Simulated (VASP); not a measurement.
# LaMg3 (Pm-3m) in VASP: further runs

The runs below take LaMg3 through relaxation of cell and atoms, with PBEsol.

Program: VASP 6.6.1. These are calculated values, not measurements. Logs are shortened: lines on timing, memory, paths and dates and some standing lists are left out, and cuts for length are marked.

## (1) The cell of the first run

Symmetry: Pm-3m, No. 221, cubic system. The conventional cell has a = 4.826 Å, b = 4.826 Å, c = 4.826 Å, α = 90.00°, β = 90.00°, γ = 90.00°. La (site symmetry m-3m) has 12 Mg at 3.41 Å within 4.5 Å. Mg (site symmetry 4/mmm) has 4 La at 3.41 Å and 8 Mg at 3.41 Å within 4.5 Å.

## (2) Relaxation of cell and atoms, PBEsol

INCAR

```
ALGO     = Normal         # electronic algorithm
EDIFF    = 1E-6           # SCF threshold, eV
EDIFFG   = -0.005         # ionic threshold
ENCUT    = 600            # plane-wave cutoff, eV
GGA      = PS             # functional
IBRION   = 2              # ionic algorithm
ISIF     = 3              # what is computed and relaxed
ISMEAR   = -1             # smearing method
LASPH    = True           # aspherical terms in the spheres
LCHARG   = False          # write CHGCAR
LREAL    = False          # projectors in reciprocal space
LWAVE    = False          # write WAVECAR
NELM     = 100            # most SCF steps
NSW      = 60             # ionic steps
PREC     = Accurate       # precision mode
SIGMA    = 0.15           # smearing width, eV
```

KPOINTS

```
k-points
0
Gamma
  5 5 5
```

POSCAR

```
LaMg3
1.0
    4.8263130000      0.0000000000      0.0000000000
    0.0000000000      4.8263130000      0.0000000000
    0.0000000000      0.0000000000      4.8263130000
La Mg
1 3
Direct
    0.0000000000      0.0000000000      0.0000000000
    0.5000000000      0.5000000000      0.0000000000
    0.5000000000      0.0000000000      0.5000000000
    0.0000000000      0.5000000000      0.5000000000
```

Potentials or basis: VASP PAW PBE potentials, release 64 (La, Mg).

Launch:

```sh
> cat potpaw_PBE.64/La/POTCAR potpaw_PBE.64/Mg/POTCAR > POTCAR
> mpirun -np 1 vasp_std > vasp.out
```

OUTCAR:

```text
EDIFF = 1E-6
   EDIFFG = -0.005
   ENCUT = 600
   GGA = PS
   IBRION = 2
   ISIF = 3
   ISMEAR = -1
   LASPH = True
   LREAL = False
   NELM = 100
   NSW = 60
   PREC = Accurate

 ion  position               nearest neighbor table
   1  0.000  0.000  0.000-   2 3.41   3 3.41   4 3.41   3 3.41   4 3.41   2 3.41   4 3.41   4 3.41
                             2 3.41   3 3.41   3 3.41   2 3.41
   2  0.500  0.500  0.000-   1 3.41   3 3.41   4 3.41   3 3.41   4 3.41   1 3.41   3 3.41   3 3.41
                             1 3.41   4 3.41   4 3.41   1 3.41
   3  0.500  0.000  0.500-   1 3.41   2 3.41   4 3.41   1 3.41   2 3.41   2 3.41   4 3.41   2 3.41
                             1 3.41   4 3.41   1 3.41   4 3.41
   4  0.000  0.500  0.500-   1 3.41   2 3.41   3 3.41   1 3.41   2 3.41   1 3.41   3 3.41   1 3.41
                             2 3.41   3 3.41   2 3.41   3 3.41

  LATTYP: Found a simple cubic cell.
 ALAT       =     4.8263130000

  Lattice vectors:

 A1 = (   4.8263130000,   0.0000000000,   0.0000000000)
 A2 = (   0.0000000000,   4.8263130000,   0.0000000000)
 A3 = (   0.0000000000,   0.0000000000,   4.8263130000)

Analysis of symmetry for initial positions (statically):
=====================================================================
 Subroutine PRICEL returns:
 Original cell was already a primitive cell.

 Routine SETGRP: Setting up the symmetry group for a
 simple cubic supercell.

 Subroutine GETGRP returns: Found 48 space group operations
 (whereof 48 operations were pure point group operations)
 out of a pool of 48 trial point group operations.

The static configuration has the point symmetry O_h .

Analysis of symmetry for dynamics (positions and initial velocities):
=====================================================================
 Subroutine PRICEL returns:
 Original cell was already a primitive cell.

 Routine SETGRP: Setting up the symmetry group for a
 simple cubic supercell.

 Subroutine GETGRP returns: Found 48 space group operations
 (whereof 48 operations were pure point group operations)
 out of a pool of 48 trial point group operations.

The dynamic configuration has the point symmetry O_h .

 Subroutine INISYM returns: Found 48 space group operations
 (whereof 48 operations are pure point group operations),
 and found     1 'primitive' translations

----------------------------------------------------------------------------------------

                                     Primitive cell

  volume of cell :     112.4207

  direct lattice vectors                    reciprocal lattice vectors
     4.826313000  0.000000000  0.000000000     0.207197503  0.000000000  0.000000000
     0.000000000  4.826313000  0.000000000     0.000000000  0.207197503  0.000000000
     0.000000000  0.000000000  4.826313000     0.000000000  0.000000000  0.207197503

  length of vectors
     4.826313000  4.826313000  4.826313000     0.207197503  0.207197503  0.207197503

  position of ions in fractional coordinates (direct lattice)
     0.000000000  0.000000000  0.000000000
     0.500000000  0.500000000  0.000000000
     0.500000000  0.000000000  0.500000000
     0.000000000  0.500000000  0.500000000

  ion indices of the primitive-cell ions
   primitive index   ion index
                 1           1
                 2           2
                 3           3
                 4           4

----------------------------------------------------------------------------------------

 KPOINTS: k-points

Automatic generation of k-mesh.
 Grid dimensions read from file:
 generate k-points for:    5    5    5

 Generating k-lattice:

  Cartesian coordinates                     Fractional coordinates (reciprocal lattice)
     0.041439501  0.000000000  0.000000000     0.200000000  0.000000000  0.000000000
     0.000000000  0.041439501  0.000000000     0.000000000  0.200000000  0.000000000
     0.000000000  0.000000000  0.041439501     0.000000000  0.000000000  0.200000000

  Length of vectors
     0.041439501  0.041439501  0.041439501

  Shift w.r.t. Gamma in fractional coordinates (k-lattice)
     0.000000000  0.000000000  0.000000000

 Subroutine IBZKPT returns following result:
 ===========================================

 Found     10 irreducible k-points:

 Following reciprocal coordinates:
            Coordinates               Weight
  0.000000  0.000000  0.000000      1.000000
  0.200000  0.000000  0.000000      6.000000
  0.400000  0.000000  0.000000      6.000000
  0.200000  0.200000  0.000000     12.000000
  0.400000  0.200000  0.000000     24.000000
  0.400000  0.400000  0.000000     12.000000
  0.200000  0.200000  0.200000      8.000000
  0.400000  0.200000  0.200000     24.000000
  0.400000  0.400000  0.200000     24.000000
  0.400000  0.400000  0.400000      8.000000
   k-points           NKPTS =     10   k-points in BZ     NKDIM =     10   number of bands    NBANDS=     12
[... 41 lines left out ...]
   LORBIT       =      0    0 simple, 1 ext, 2 COOP (PROOUT), +10 PAW based schemes
   GGA     = PS    functional components
   LHFCALC =     F    Hartree Fock is set to
   AEXX    =    0.0000 exact exchange contribution
   IVDW    =     0    specifies the selected vdW correction
   LEPSILON=     F    determine dielectric tensor
   LRPA    =     F    only Hartree local field effects (RPA)
 conjugate gradient relaxation of ions
 non-spin polarized calculation
  energy-cutoff  :      600.00
  volume of cell :      112.42
 maximum number of plane-waves:      3791
 NGX is ok and might be reduce to    40
   NGX = 19   NGY = 19   NGZ = 19

--------------------------------------- Ionic step        1  -------------------------------------------

 number of electron      17.0000000 magnetization

 Free energy of the ion-electron system (eV)
  ---------------------------------------------------
  ext. energy  EPLUGINS =         0.00000000
  ---------------------------------------------------
  free energy    TOTEN  =       -10.78834223 eV

  energy without entropy =      -10.48698392  energy(sigma->0) =      -10.63766307

------------------------ aborting loop because EDIFF is reached ----------------------------------------

  FORCE on cell =-STRESS in cart. coord.  units (eV):
  Direction    XX          YY          ZZ          XY          YZ          ZX
  --------------------------------------------------------------------------------------
  -------------------------------------------------------------------------------------
  Total       -0.6603407     -0.6603407     -0.6603407      0.0000000     -0.0000000      0.0000000
  in kB       -9.4109232     -9.4109232     -9.4109232      0.0000000     -0.0000000      0.0000000
  external PRESSURE =      -9.4109232 kB  Pullay stress =       0.0000000 kB

 VOLUME and BASIS-vectors are now :
 -----------------------------------------------------------------------------
  energy-cutoff  :      600.00
  volume of cell :      112.42
      direct lattice vectors                 reciprocal lattice vectors
     4.826313000  0.000000000  0.000000000     0.207197503  0.000000000  0.000000000
     0.000000000  4.826313000  0.000000000     0.000000000  0.207197503  0.000000000
     0.000000000  0.000000000  4.826313000     0.000000000  0.000000000  0.207197503
[... 39 lines left out ...]
 POSITION                                       TOTAL-FORCE (eV/Angst)
 -----------------------------------------------------------------------------------
      0.00000      0.00000      0.00000        -0.000000     -0.000000      0.000000
      2.39394      2.39394      0.00000        -0.000000     -0.000000      0.000000
      2.39394     -0.00000      2.39394         0.000000      0.000000      0.000000
     -0.00000      2.39394      2.39394         0.000000      0.000000      0.000000
 -----------------------------------------------------------------------------------
    total drift:                               -0.000000      0.000000      0.000000

  FREE ENERGIE OF THE ION-ELECTRON SYSTEM (eV)
  ---------------------------------------------------
  free  energy   TOTEN  =       -10.7972409220 eV

  energy  without entropy=      -10.5005468100  energy(sigma->0) =      -10.64889387

--------------------------------------- Ionic step        3  -------------------------------------------

 number of electron      16.9999998 magnetization

 Free energy of the ion-electron system (eV)
  ---------------------------------------------------
  ext. energy  EPLUGINS =         0.00000000
  ---------------------------------------------------
  free energy    TOTEN  =       -10.79738959 eV

  energy without entropy =      -10.50139773  energy(sigma->0) =      -10.64939366

 E-fermi :   3.9193     XC(G=0):  -8.8185

 val. band max:        3.8355241477   @ k =   0.4000   0.4000   0.2000
 cond. band min:       3.9403451475   @ k =   0.4000   0.2000   0.0000
 fundamental gap:      0.1048209998
 Fermi energy:         3.9193192780

 k-point     1 :       0.0000    0.0000    0.0000
  band No.  band energies     occupation
      1     -28.7259      2.00000
      2     -12.4256      2.00000
      3     -12.4256      2.00000
      4     -12.4256      2.00000
      5      -1.6265      2.00000
      6       2.7564      1.99914
      7       2.7564      1.99914
      8       4.6040      0.02061
      9       4.6040      0.02061
     10       4.6040      0.02061
     11       5.7118      0.00001
     12       5.7320      0.00001

 k-point     2 :       0.2000    0.0000    0.0000
  band No.  band energies     occupation
      1     -28.7247      2.00000
      2     -12.4623      2.00000
      3     -12.4226      2.00000
      4     -12.4226      2.00000
      5      -1.3076      2.00000
      6       2.2242      1.99998
      7       2.9262      1.99734
      8       4.2210      0.23612
      9       4.2210      0.23612
     10       4.5562      0.02825
     11       5.5743      0.00003
     12       5.5766      0.00003
[... 140 lines left out ...]
 POSITION                                       TOTAL-FORCE (eV/Angst)
 -----------------------------------------------------------------------------------
      0.00000      0.00000      0.00000        -0.000000     -0.000000      0.000000
      2.39108      2.39108      0.00000        -0.000000     -0.000000      0.000000
      2.39108     -0.00000      2.39108         0.000000      0.000000      0.000000
     -0.00000      2.39108      2.39108         0.000000      0.000000      0.000000
 -----------------------------------------------------------------------------------
    total drift:                                0.000000      0.000000      0.000000

  FREE ENERGIE OF THE ION-ELECTRON SYSTEM (eV)
  ---------------------------------------------------
  free  energy   TOTEN  =       -10.7973895886 eV

  energy  without entropy=      -10.5013977317  energy(sigma->0) =      -10.64939366

 reached required accuracy - stopping structural energy minimisation
```

It took 33 s on 1 thread of Intel Xeon 6975P-C (Granite Rapids), shared host; peak memory 0.25 GiB.

What came out:

```yaml
Free_energy: -10.7974 eV
Relaxed_volume: 27.34 Å³/atom
Relaxed_cell: a = 4.782 Å, b = 4.782 Å, c = 4.782 Å, α = 90.00°, β = 90.00°, γ = 90.00°
Space_group_after_relaxing_to_0.1_Å: Pm-3m (No. 221)
Energy_gained_by_relaxing: 2.3 meV/atom
Ionic_steps: 3
Pressure_after_relaxing: 0.0 GPa
Band_gap_on_the_k_mesh: zero (an odd number of electrons rules out a gap without spin polarisation)
```

Step by step:
| step | energy change (eV) | largest force (eV/Å) | pressure (GPa) | volume (Å³) |
| --- | --- | --- | --- | --- |
| 1 | 0.0000 | 0.0000 | -0.94 | 112.42 |
| 2 | -0.0089 | 0.0000 | -0.12 | 109.76 |
| 3 | -0.0090 | 0.0000 | 0.01 | 109.36 |

Final structure:
```yaml
crystal:
  lattice:
    - [4.78217, 0.00000, 0.00000]
    - [0.00000, 4.78217, 0.00000]
    - [0.00000, 0.00000, 4.78217]
  atoms:
    - { symbol: La, position: [0.00000, 0.00000, 0.00000] }
    - { symbol: Mg, position: [0.50000, 0.50000, 0.00000] }
    - { symbol: Mg, position: [0.50000, 0.00000, 0.50000] }
    - { symbol: Mg, position: [0.00000, 0.50000, 0.50000] }
```

Caveat: the PAW data sets were made with another functional, which shifts forces and pressure a little; spin-orbit coupling is left out, which moves the levels of the heavy elements.

## (3) Relaxation of cell and atoms, PBEsol, target pressure 10 GPa, at which the enthalpy is minimised

INCAR

```
SYSTEM = LaMg3
ALGO     = Normal         ! electronic algorithm
EDIFF    = 1E-6           ! SCF threshold, eV
EDIFFG   = -0.005         ! ionic threshold
ENCUT    = 600            ! plane-wave cutoff, eV
GGA      = PS             ! functional
IBRION   = 2              ! ionic algorithm
ISIF     = 3              ! what is computed and relaxed
ISMEAR   = -1             ! smearing method
LASPH    = .TRUE.         ! aspherical terms in the spheres
LCHARG   = .FALSE.        ! write CHGCAR
LREAL    = .FALSE.        ! projectors in reciprocal space
LWAVE    = .FALSE.        ! write WAVECAR
NELM     = 100            ! most SCF steps
NSW      = 60             ! ionic steps
PREC     = Accurate       ! precision mode
PSTRESS  = 100.0        
SIGMA    = 0.15           ! smearing width, eV
```

KPOINTS

```
k-points
0
G
  5 5 5
  0 0 0
```

POSCAR is that of step 2.

Potentials or basis: VASP PAW PBE potentials, release 64 (La, Mg).

Launch:

```sh
> cat potpaw_PBE.64/La/POTCAR potpaw_PBE.64/Mg/POTCAR > POTCAR
> mpirun -np 1 vasp_std > vasp.out
```

Wall time 1.7 min (1 thread of Intel Xeon 6975P-C (Granite Rapids), shared host); peak memory 0.26 GiB.

The run converged. Its results:

```yaml
Free_energy: -10.2671 eV
Relaxed_volume: 22.42 Å³/atom
Relaxed_cell: a = 4.476 Å, b = 4.476 Å, c = 4.476 Å, α = 90.00°, β = 90.00°, γ = 90.00°
Space_group_after_relaxing_to_0.1_Å: Pm-3m (No. 221)
Energy_change_on_relaxing_the_run_minimises_the_enthalpy: +130.3 meV/atom
Ionic_steps: 15
Pressure_after_relaxing: 10.0 GPa
Band_gap_on_the_k_mesh: zero (an odd number of electrons rules out a gap without spin polarisation)
```

Step by step:
| step | energy change (eV) | largest force (eV/Å) | pressure (GPa) | volume (Å³) |
| --- | --- | --- | --- | --- |
| 1 | 0.0000 | 0.0000 | -0.94 | 112.42 |
| 2 | 0.9582 | 0.0000 | 14.88 | 84.00 |
| 3 | 0.5264 | 0.0000 | 10.08 | 89.59 |
| 4 | 0.5002 | 0.0000 | 9.73 | 90.01 |
| 5 | 0.5007 | 0.0000 | 9.77 | 90.00 |
| 6 | 0.5025 | 0.0000 | 9.79 | 89.97 |
| 7 | 0.5025 | 0.0000 | 9.79 | 89.97 |
| 8 | 0.5026 | 0.0000 | 9.79 | 89.97 |
| 9 | 0.5027 | 0.0000 | 9.79 | 89.97 |
| 10 | 0.5030 | 0.0000 | 9.79 | 89.96 |
| 11 | 0.5036 | 0.0000 | 9.79 | 89.95 |
| 12 | 0.5048 | 0.0000 | 9.82 | 89.94 |
| 13 | 0.5071 | 0.0000 | 9.85 | 89.90 |
| 14 | 0.5118 | 0.0000 | 9.91 | 89.82 |
| 15 | 0.5213 | 0.0000 | 10.03 | 89.67 |

Final structure:
```
La Mg
1.0
     4.47590    0.00000    0.00000
     0.00000    4.47590    0.00000
     0.00000    0.00000    4.47590
La Mg
1 3
Direct
  0.00000 0.00000 0.00000
  0.50000 0.50000 0.00000
  0.50000 0.00000 0.50000
  0.00000 0.50000 0.50000
```

Levels at points of the mesh, in eV from the Fermi level:
```tsv
k point	band 5	band 6	band 7	band 8	band 9	band 10	band 11	band 12
(0.00, 0.00, 0.00)	-6.08	-1.46	-1.46	0.91	0.91	0.91	1.96	1.96
```

Caveat: the cell is relaxed towards a set pressure, so the run minimises the enthalpy, not the energy; the volume moved by over 15 % at a fixed basis, so the end points are rough; the PAW data sets were made with another functional, which shifts forces and pressure a little; spin-orbit coupling is left out, which moves the levels of the heavy elements.

## (4) Relaxation of cell and atoms, PBEsol, target pressure 20 GPa, at which the enthalpy is minimised

INCAR

```
ALGO = Normal
EDIFF = 1E-6
EDIFFG = -0.005
ENCUT = 600
GGA = PS
IBRION = 2
ISIF = 3
ISMEAR = -1
LASPH = True
LCHARG = False
LREAL = False
LWAVE = False
NELM = 80
NSW = 60
PREC = Accurate
PSTRESS = 200.0
SIGMA = 0.15
```

KPOINTS

```
k-points
0
Gamma
  5 5 5
```

POSCAR is that of step 3.

Launch:

```sh
> cat potpaw_PBE.64/La/POTCAR potpaw_PBE.64/Mg/POTCAR > POTCAR
> mpirun -np 1 vasp_std > vasp.out
```

Run time: 75 s. Hardware: 1 thread of Intel Xeon 6975P-C (Granite Rapids), shared host; peak memory 0.26 GiB.

It converged, with:

* Free energy: -9.3176 eV
* Relaxed volume: 19.81 Å³/atom
* Relaxed cell: a = 4.295 Å, b = 4.295 Å, c = 4.295 Å, α = 90.00°, β = 90.00°, γ = 90.00°
* Space group after relaxing (to 0.1 Å): Pm-3m (No. 221)
* Energy change on relaxing (the run minimises the enthalpy): +367.7 meV/atom
* Ionic steps: 4
* Pressure after relaxing: 20.0 GPa
* Band gap on the k mesh: zero (an odd number of electrons rules out a gap without spin polarisation)

The path:
| step | energy change (eV) | largest force (eV/Å) | pressure (GPa) | volume (Å³) |
| --- | --- | --- | --- | --- |
| 1 | 0.0000 | 0.0000 | -0.94 | 112.42 |
| 2 | 4.9374 | 0.0000 | 51.52 | 62.62 |
| 3 | 1.4000 | 0.0000 | 19.29 | 79.83 |
| 4 | 1.4707 | 0.0000 | 19.98 | 79.26 |

Final structure:
```cif
data_structure
_symmetry_space_group_name_H-M 'P 1'
_symmetry_Int_Tables_number 1
_cell_length_a 4.2955
_cell_length_b 4.2955
_cell_length_c 4.2955
_cell_angle_alpha 90.000
_cell_angle_beta 90.000
_cell_angle_gamma 90.000
_cell_volume 79.26
loop_
_atom_site_label
_atom_site_type_symbol
_atom_site_fract_x
_atom_site_fract_y
_atom_site_fract_z
_atom_site_occupancy
La1 La 0.00000 0.00000 0.00000 1
Mg1 Mg 0.50000 0.50000 0.00000 1
Mg2 Mg 0.50000 0.00000 0.50000 1
Mg3 Mg 0.00000 0.50000 0.50000 1
```

Levels at points of the mesh, in eV from the Fermi level:
```tsv
k point	band 6	band 7	band 8	band 9	band 10	band 11
(0.00, 0.00, 0.00)	-1.71	-1.71	1.06	1.06	1.06	2.03
```

Caveat: the cell is relaxed towards a set pressure, so the run minimises the enthalpy, not the energy; the volume moved by over 15 % at a fixed basis, so the end points are rough; the PAW data sets were made with another functional, which shifts forces and pressure a little; spin-orbit coupling is left out, which moves the levels of the heavy elements.

## (5) Overview

```csv
cell,gap on the mesh (eV),pressure (GPa)
relaxed,none,0.0
relaxed to 10 GPa,none,10.0
relaxed to 20 GPa,none,20.0
```

Alike in all rows: task relaxation of cell and atoms; level PBEsol; potentials or basis VASP PAW PBE potentials, release 64 (La, Mg); no spin polarisation; k mesh 5 × 5 × 5; cutoff (eV) 600; smearing fermi-dirac 0.15 eV.

Caveats: the PAW data sets were made with another functional, which shifts forces and pressure a little; spin-orbit coupling is left out, which moves the levels of the heavy elements; the cell is relaxed towards a set pressure, so the run minimises the enthalpy, not the energy (at least some runs); the volume moved by over 15 % at a fixed basis, so the end points are rough (at least some runs).

Total energies depend on the potentials used, so only differences within one code and one set of settings carry meaning.
